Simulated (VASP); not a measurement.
# CoPd (R-3m) in VASP: single point with PBEsol

Aim: the single point of CoPd with PBEsol.

All numbers are computed with VASP 6.6.1; they aren't measurements. Logs are shortened: lines on timing, memory, paths and dates and some standing lists are left out, and cuts for length are marked.

**1. The cell of the first run**

It takes space group R-3m (No. 166, trigonal). Conventional cell: a = 2.692 Å, b = 2.692 Å, c = 12.882 Å, α = 90.00°, β = 90.00°, γ = 120.00°. Within 3.5 Å of Co (site symmetry -3m) lie 6 Pd at 2.65 Å and 6 Co at 2.69 Å. Pd (site symmetry -3m) has 6 Co at 2.65 Å and 6 Pd at 2.69 Å within 3.5 Å.

**2. Single point, PBEsol, collinear spin, ferromagnetic start**

POSCAR

```
CoPd
1.0
    1.3459330638      0.7770748167      4.2939193827
   -1.3459330638      0.7770748167      4.2939193827
    0.0000000000     -1.5541496334      4.2939193827
Co Pd
1 1
Direct
    0.0000000000      0.0000000000      0.0000000000
    0.5000000000      0.5000000000      0.5000000000
```

INCAR.step1

```
PREC = Accurate ; ENCUT = 520
EDIFF = 1E-7 ; ISMEAR = -1
SIGMA = 0.1 ; LREAL = F
LASPH = T ; NELM = 150
ALGO = Normal ; ISIF = 2
LWAVE = F ; LCHARG = T
ISPIN = 2 ; MAGMOM = 2 0.3
LMAXMIX = 4 ; GGA = PS
NBANDS = 20
```

KPOINTS.step1

```
Automatic mesh
0
Gamma
  14 14 14
```

INCAR.step2

```
PREC = Accurate ; ENCUT = 520
EDIFF = 1E-7 ; ISMEAR = -5
SIGMA = 0.1 ; LREAL = F
LASPH = T ; NELM = 150
ALGO = Normal ; ISIF = 2
LWAVE = F ; LCHARG = F
ISPIN = 2 ; MAGMOM = 2 0.3
LORBIT = 11 ; LMAXMIX = 4
GGA = PS ; NBANDS = 20
NEDOS = 1001 ; ICHARG = 11
```

KPOINTS.step2

```
Automatic mesh
0
Gamma
  21 21 21
```

Potentials or basis: VASP PAW PBE potentials, release 64 (Co, Pd).

Command:

```console
$ cat potpaw_PBE.64/Co/POTCAR potpaw_PBE.64/Pd/POTCAR > POTCAR
$ cp INCAR.step1 INCAR
$ cp KPOINTS.step1 KPOINTS
$ mpirun -np 1 vasp_std > vasp.out
$ cp INCAR.step2 INCAR
$ cp KPOINTS.step2 KPOINTS
$ mpirun -np 1 vasp_std > vasp.out
```

OUTCAR:

```text
PREC = Accurate
   ENCUT = 520
   EDIFF = 1E-7
   ISMEAR = -5
   LREAL = F
   LASPH = T
   NELM = 150
   ISIF = 2
   ISPIN = 2
   LORBIT = 11
   GGA = PS
   ICHARG = 11

 ion  position               nearest neighbor table
   1  0.000  0.000  0.000-   2 2.65   2 2.65   2 2.65   2 2.65   2 2.65   2 2.65
   2  0.500  0.500  0.500-   1 2.65   1 2.65   1 2.65   1 2.65   1 2.65   1 2.65

  LATTYP: Found a trigonal (rhomboedric) cell.
 ALAT       =     4.5665221721
 COS(alpha) =     0.8262576152

  Lattice vectors:

 A1 = (   1.3459330638,   0.7770748167,   4.2939193827)
 A2 = (  -1.3459330638,   0.7770748167,   4.2939193827)
 A3 = (   0.0000000000,  -1.5541496334,   4.2939193827)

Analysis of symmetry for initial positions (statically):
=====================================================================
 Subroutine PRICEL returns:
 Original cell was already a primitive cell.

 Routine SETGRP: Setting up the symmetry group for a
 trigonal (rhombohedral) supercell.

 Subroutine GETGRP returns: Found 12 space group operations
 (whereof 12 operations were pure point group operations)
 out of a pool of 12 trial point group operations.

The static configuration has the point symmetry D_3d.

Analysis of symmetry for dynamics (positions and initial velocities):
=====================================================================
 Subroutine PRICEL returns:
 Original cell was already a primitive cell.

 Routine SETGRP: Setting up the symmetry group for a
 trigonal (rhombohedral) supercell.

 Subroutine GETGRP returns: Found 12 space group operations
 (whereof 12 operations were pure point group operations)
 out of a pool of 12 trial point group operations.

The dynamic configuration has the point symmetry D_3d.

Analysis of structural, dynamic, and magnetic symmetry:
=====================================================================
 Subroutine PRICEL returns:
 Original cell was already a primitive cell.

 Routine SETGRP: Setting up the symmetry group for a
 trigonal (rhombohedral) supercell.

 Subroutine GETGRP returns: Found 12 space group operations
 (whereof 12 operations were pure point group operations)
 out of a pool of 12 trial point group operations.

The overall configuration has the point symmetry D_3d.

 Subroutine INISYM returns: Found 12 space group operations
 (whereof 12 operations are pure point group operations),
 and found     1 'primitive' translations

----------------------------------------------------------------------------------------

                                     Primitive cell

  volume of cell :      26.9458

  direct lattice vectors                    reciprocal lattice vectors
     1.345933064  0.777074817  4.293919383     0.371489499  0.214479562  0.077629155
    -1.345933064  0.777074817  4.293919383    -0.371489499  0.214479562  0.077629155
     0.000000000 -1.554149633  4.293919383     0.000000000 -0.428959125  0.077629155

  length of vectors
     4.566522172  4.566522172  4.566522172     0.435926848  0.435926848  0.435926848

  position of ions in fractional coordinates (direct lattice)
     0.000000000  0.000000000  0.000000000
     0.500000000  0.500000000  0.500000000

  ion indices of the primitive-cell ions
   primitive index   ion index
                 1           1
                 2           2

----------------------------------------------------------------------------------------

 KPOINTS: Automatic mesh

Automatic generation of k-mesh.
 Grid dimensions read from file:
 generate k-points for:   21   21   21

 Generating k-lattice:

  Cartesian coordinates                     Fractional coordinates (reciprocal lattice)
     0.017689976  0.010213312  0.003696626     0.047619048  0.000000000  0.000000000
    -0.017689976  0.010213312  0.003696626     0.000000000  0.047619048  0.000000000
     0.000000000 -0.020426625  0.003696626     0.000000000  0.000000000  0.047619048

  Length of vectors
     0.020758421  0.020758421  0.020758421

  Shift w.r.t. Gamma in fractional coordinates (k-lattice)
     0.000000000  0.000000000  0.000000000

 TETIRR: Found   4641 inequivalent tetrahedra from    55566

 Subroutine IBZKPT returns following result:
 ===========================================

 Found    891 irreducible k-points:

 Following reciprocal coordinates:
            Coordinates               Weight
  0.000000  0.000000  0.000000      1.000000
  0.047619 -0.000000 -0.000000      6.000000
  0.095238 -0.000000 -0.000000      6.000000
  0.142857 -0.000000  0.000000      6.000000
  0.190476 -0.000000 -0.000000      6.000000
  0.238095  0.000000 -0.000000      6.000000
[... 16 lines left out ...]
 -0.428571  0.047619  0.000000     12.000000
 -0.380952  0.047619  0.000000     12.000000
 [... further k-points ...]
   k-points           NKPTS =    891   k-points in BZ     NKDIM =    891   number of bands    NBANDS=     20
   number of dos      NEDOS =   1001   number of ions     NIONS =      2
   total plane-waves  NPLWV =  46656
   dimension x,y,z NGX =    36 NGY =   36 NGZ =   36
   dimension x,y,z NGXF=    72 NGYF=   72 NGZF=   72
   ions per type =               1   1
   NGX,Y,Z   is equivalent  to a cutoff of  13.11, 13.11, 13.11 a.u.
   NGXF,Y,Z  is equivalent  to a cutoff of  26.21, 26.21, 26.21 a.u.
 SYSTEM =  unknown system
   PREC   = accura    normal or accurate (medium, high low for compatibility)
   ISTART =      0    job   : 0-new  1-cont  2-samecut
   ICHARG =     11    charge: 1-file 2-atom 10-const
   ISPIN  =      2    spin polarized calculation?
   LNONCOLLINEAR =      F non collinear calculations
   LSORBIT =      F    spin-orbit coupling
   LASPH  =      T    aspherical Exc in radial PAW
   ENCUT  =  520.0 eV  38.22 Ry    6.18 a.u.   8.49  8.49  8.49*2*pi/ulx,y,z
   NELM   =    150;   NELMIN=  2; NELMDL=  0     # of ELM steps
   EDIFF  = 0.1E-06   stopping-criterion for ELM
   LREAL  =      F    real-space projection
   EDIFFG = 0.1E-05   stopping-criterion for IOM
   NSW    =      0    number of steps for IOM
   IBRION =     -1    ionic relax: 0-MD 1-quasi-New 2-CG
   NFREE  =      0    steps in history (QN), initial steepest desc. (CG)
   ISIF   =      2    stress and relaxation
   ISYM   =      2    0-nonsym 1-usesym 2-fastsym
   POTIM  = 0.5000    time-step for ionic-motion
   TEBEG  =    0.0;   TEEND  =   0.0 temperature during run
   PSTRESS=    0.0 pullay stress
   NELECT =      19.0000    total number of electrons
   NUPDOWN=      -1.0000    fix difference up-down
   EMIN   =  10.00;   EMAX   =-10.00  energy-range for DOS
   EFERMI =   0.00;   METHOD = LEGACY
   ISMEAR =    -5;   SIGMA  =   0.10  broadening in eV -4-tet -1-fermi 0-gaus
   EFERMI_NEDOS =   21; number of points for ismear=-14 and -15
   IALGO  =     38    algorithm
   IMIX   =      4    mixing-type and parameters
     AMIX     =   0.40;   BMIX     =  1.00
     AMIX_MAG =   1.60;   BMIX_MAG =  1.00
  volume/ion in A,a.u.               =      13.47        90.92
  Fermi-wavevector in a.u.,A,eV,Ry     =   1.457121  2.753559 28.887903  2.123201
  Thomas-Fermi vector in A             =   2.573959
   LORBIT       =     11    0 simple, 1 ext, 2 COOP (PROOUT), +10 PAW based schemes
   GGA     = PS    functional components
   LHFCALC =     F    Hartree Fock is set to
   AEXX    =    0.0000 exact exchange contribution
   IVDW    =     0    specifies the selected vdW correction
   LEPSILON=     F    determine dielectric tensor
   LRPA    =     F    only Hartree local field effects (RPA)
 spin polarized calculation
 Fermi weights with tetrahedron method with Bloechl corrections
  energy-cutoff  :      520.00
  volume of cell :       26.95
 maximum number of plane-waves:       740
 NGX is ok and might be reduce to    36

 number of electron      18.9999998 magnetization       2.1454505

 Free energy of the ion-electron system (eV)
  ---------------------------------------------------
  ext. energy  EPLUGINS =         0.00000000
  ---------------------------------------------------
  free energy    TOTEN  =       -13.42846127 eV

  energy without entropy =      -13.42846127  energy(sigma->0) =      -13.42846127

 E-fermi :   9.4494     XC(G=0): -13.1596

 val. band max:        9.4755013263   @ k =   0.0952   0.0952   0.0952
 cond. band min:       9.3533637388   @ k =   0.0952   0.0952   0.0952
 fundamental gap:     -0.1221375874
 Fermi energy:         9.4493667486

 spin component 1

 k-point     1 :       0.0000    0.0000    0.0000
  band No.  band energies     occupation
      1       1.3925      1.00000
      2       3.8743      1.00000
      3       6.0551      1.00000
      4       6.0551      1.00000
      5       6.6229      1.00000
      6       6.6229      1.00000
[... 12 lines left out ...]
     19      33.0623      0.00000
     20      33.7672      0.00000
[... 507 lines left out ...]
 k-point    24 :      -0.3810    0.0476    0.0000
  band No.  band energies     occupation
      1       4.1107      1.00000
      2       4.8491      1.00000
      3       5.3012      1.00000
      4       6.0939      1.00000
      5       6.3582      1.00000
      6       6.7214      1.00000
[... 12 lines left out ...]
     19      28.6841      0.00000
     20      31.3568      0.00000

 [... further k-points ...]

 spin component 2

 k-point     1 :       0.0000    0.0000    0.0000
  band No.  band energies     occupation
      1       1.4412      1.00000
      2       4.1625      1.00000
      3       6.3736      1.00000
      4       6.3736      1.00000
      5       7.6141      1.00000
      6       7.6141      1.00000
[... 12 lines left out ...]
     19      33.0172      0.00000
     20      33.7430      0.00000
[... 507 lines left out ...]
 k-point    24 :      -0.3810    0.0476    0.0000
  band No.  band energies     occupation
      1       4.2410      1.00000
      2       5.0021      1.00000
      3       5.7751      1.00000
      4       7.0996      1.00000
      5       7.3821      1.00000
      6       7.6436      1.00000
[... 12 lines left out ...]
     19      28.9519      0.00000
     20      31.4094      0.00000

 [... further k-points ...]
[... 5 lines left out ...]
  --------------------------------------------------------------------------------------
  -------------------------------------------------------------------------------------
  Total       -2.5699727     -2.5699727     -2.1710959      0.0000000      0.0000000      0.0000000
  in kB     -152.8085518   -152.8085518   -129.0916491      0.0000000      0.0000000      0.0000000
  external PRESSURE =    -144.9029176 kB  Pullay stress =       0.0000000 kB

 VOLUME and BASIS-vectors are now :
 -----------------------------------------------------------------------------
  energy-cutoff  :      520.00
  volume of cell :       26.95
      direct lattice vectors                 reciprocal lattice vectors
     1.345933064  0.777074817  4.293919383     0.371489499  0.214479562  0.077629155
    -1.345933064  0.777074817  4.293919383    -0.371489499  0.214479562  0.077629155
     0.000000000 -1.554149633  4.293919383     0.000000000 -0.428959125  0.077629155

 POSITION                                       TOTAL-FORCE (eV/Angst)
 -----------------------------------------------------------------------------------
      0.00000      0.00000      0.00000         0.000000     -0.000000      0.000000
      0.00000      0.00000      6.44088         0.000000      0.000000     -0.000000
 -----------------------------------------------------------------------------------
    total drift:                                0.000000     -0.000000      0.000000

  FREE ENERGIE OF THE ION-ELECTRON SYSTEM (eV)
  ---------------------------------------------------
  free  energy   TOTEN  =       -13.4284612679 eV

  energy  without entropy=      -13.4284612679  energy(sigma->0) =      -13.42846127

 total charge

# of ion       s       p       d       tot
------------------------------------------
    1        0.417   0.384   7.153   7.954
    2        0.528   0.568   8.482   9.579
--------------------------------------------------
tot          0.946   0.952  15.635  17.533

 magnetization (x)

# of ion       s       p       d       tot
------------------------------------------
    1       -0.007  -0.023   1.963   1.933
    2       -0.010  -0.041   0.307   0.255
--------------------------------------------------
tot         -0.017  -0.064   2.270   2.189
```

Wall time 29 min (1 thread of Intel Xeon 8259CL, shared host); peak memory 0.85 GiB.

What came out:

| Property | Result |
| --- | --- |
| Net moment | 2.15 μB per cell |
| Site moments | Co +1.93; Pd +0.26 μB |
| Valence electrons inside the program's atomic spheres | Co 7.95; Pd 9.58 |

Caveat: the PAW data sets were made with another functional, which shifts forces and pressure a little.
